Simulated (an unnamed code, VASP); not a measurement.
# Two plane-wave programs on ZnPt3

```xyz
4
Lattice="3.7720 0.0000 0.0000 0.0000 3.7720 0.0000 0.0000 0.0000 3.9791" Properties=species:S:1:pos:R:3 pbc="T T T"
Zn    0.0000    0.0000    0.0000
Pt    0.0000    1.8860    1.9896
Pt    1.8860    0.0000    1.9896
Pt    1.8860    1.8860    0.0000
```

Alike in both runs: task single point; functional PBEsol; k mesh 12 × 12 × 12; occupations gaussian, width 0.15 eV; no spin polarisation.

|  | VASP | unnamed code |
| --- | --- | --- |
| version | VASP 6.6.1 | unnamed code |
| potentials or method | VASP PAW PBE potentials, release 64 (Zn, Pt), cutoff 520 eV | scalar-relativistic, plane waves, PAW |
| valence electrons in the cell | 42 | 66 |

```tsv
	VASP	unnamed code	unnamed code less VASP
gap on the k mesh at the Fermi level (eV)	none	none	-
pressure (GPa)	7.6	7.6	-0.07
traceless stress, the component that is largest in VASP (GPa)	-4.83	-4.83	-0.002
```

VASP's potentials were made for PBE, not for PBEsol. A gap of «none» marks a metal or a gap that the smearing closes. VASP's potentials hold 42 valence electrons a cell and the unnamed code's 66, so a difference there can come from the potentials and not from the codes.

Neither program's run includes spin-orbit coupling.

Time and hardware:

- unnamed code: 11 s of wall time on 2 threads of an Arm Neoverse V2, started by `dft run input.yaml --threads 2 --pin off --max-ram 4096MiB --backend cpu --events-out ev --progress --plain --runs-dir out`.

Each time is that of a single run on a host shared with other jobs, which can slow it. A run may also have computed things that aren't shown. The unnamed code was a development build.
